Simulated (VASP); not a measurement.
## GaAgSeS: single point with PBEsol

GaAgSeS:

```
Ga Ag Se S
1.0
    -2.93513    2.98819    5.46483
     2.93513   -2.98819    5.46483
     2.93513    2.98819   -5.46483
Ga Ag Se S
2 2 2 2
Cartesian
  2.9351 -1.4941 4.1698
  2.9351 1.4941 1.2950
  0.0000 1.4941 4.1955
  0.0000 4.4823 1.2693
  1.6446 0.0000 2.7324
  1.2905 0.0000 8.1972
  1.4676 2.7491 0.0000
  4.4027 0.2391 0.0000
```

The cell comes from a database or a generator and needn't be the stable form of this composition.

```yaml
Program: VASP 6.6.1
Task: single point
Functional: PBEsol
Potentials_or_basis: VASP PAW PBE potentials, release 64 (Ga_d, Ag, Se, S)
Cutoff: 520 eV
k_mesh: 4 × 4 × 4
Occupations: gaussian, width 0.1 eV
Spin: no spin polarisation
```

```
Pressure               : -3.3 GPa
Largest force          : 0.233 eV/Å
Band gap on the k mesh : 0.50 eV, direct
```

Forces on the atoms (eV/Å):
```
Ga   0.000  0.000 -0.061
Ga   0.000  0.000  0.061
Ag   0.000  0.000  0.029
Ag   0.000  0.000 -0.029
Se  -0.233  0.000  0.000
Se   0.233  0.000  0.000
S    0.000  0.119  0.000
S    0.000 -0.119  0.000
```

Stress tensor (GPa, compression positive):
```
-3.33  0.00  0.00
 0.00 -3.43  0.00
 0.00  0.00 -3.07
```

Levels at points of the mesh, in eV from the valence-band top:
| k point | band 34 | band 35 | band 36 | band 37 | band 38 | band 39 |
| --- | --- | --- | --- | --- | --- | --- |
| (0.00, 0.00, 0.00) | -0.25 | -0.15 | 0.00 | 0.50 | 2.66 | 3.18 |
| (0.50, 0.00, 0.00) | -1.38 | -0.72 | -0.31 | 2.42 | 2.99 | 3.76 |
| (0.00, 0.50, 0.00) | -1.26 | -0.68 | -0.33 | 2.44 | 2.95 | 3.77 |
| (0.50, 0.50, 0.00) | -0.59 | -0.52 | -0.28 | 1.86 | 1.89 | 3.58 |
| (0.50, 0.50, 0.50) | -1.10 | -1.07 | -0.45 | 2.64 | 2.71 | 2.82 |

Run time: 7.8 min on 1 thread of Intel(R) Xeon(R) Platinum 8375C CPU @ 2.90GHz (Ice Lake) (shared host), peak memory 0.49 GiB.

Caveat: the PAW data sets were made with another functional, which shifts forces and pressure a little. A hybrid or GW would open this gap; PBEsol tends to underestimate it.
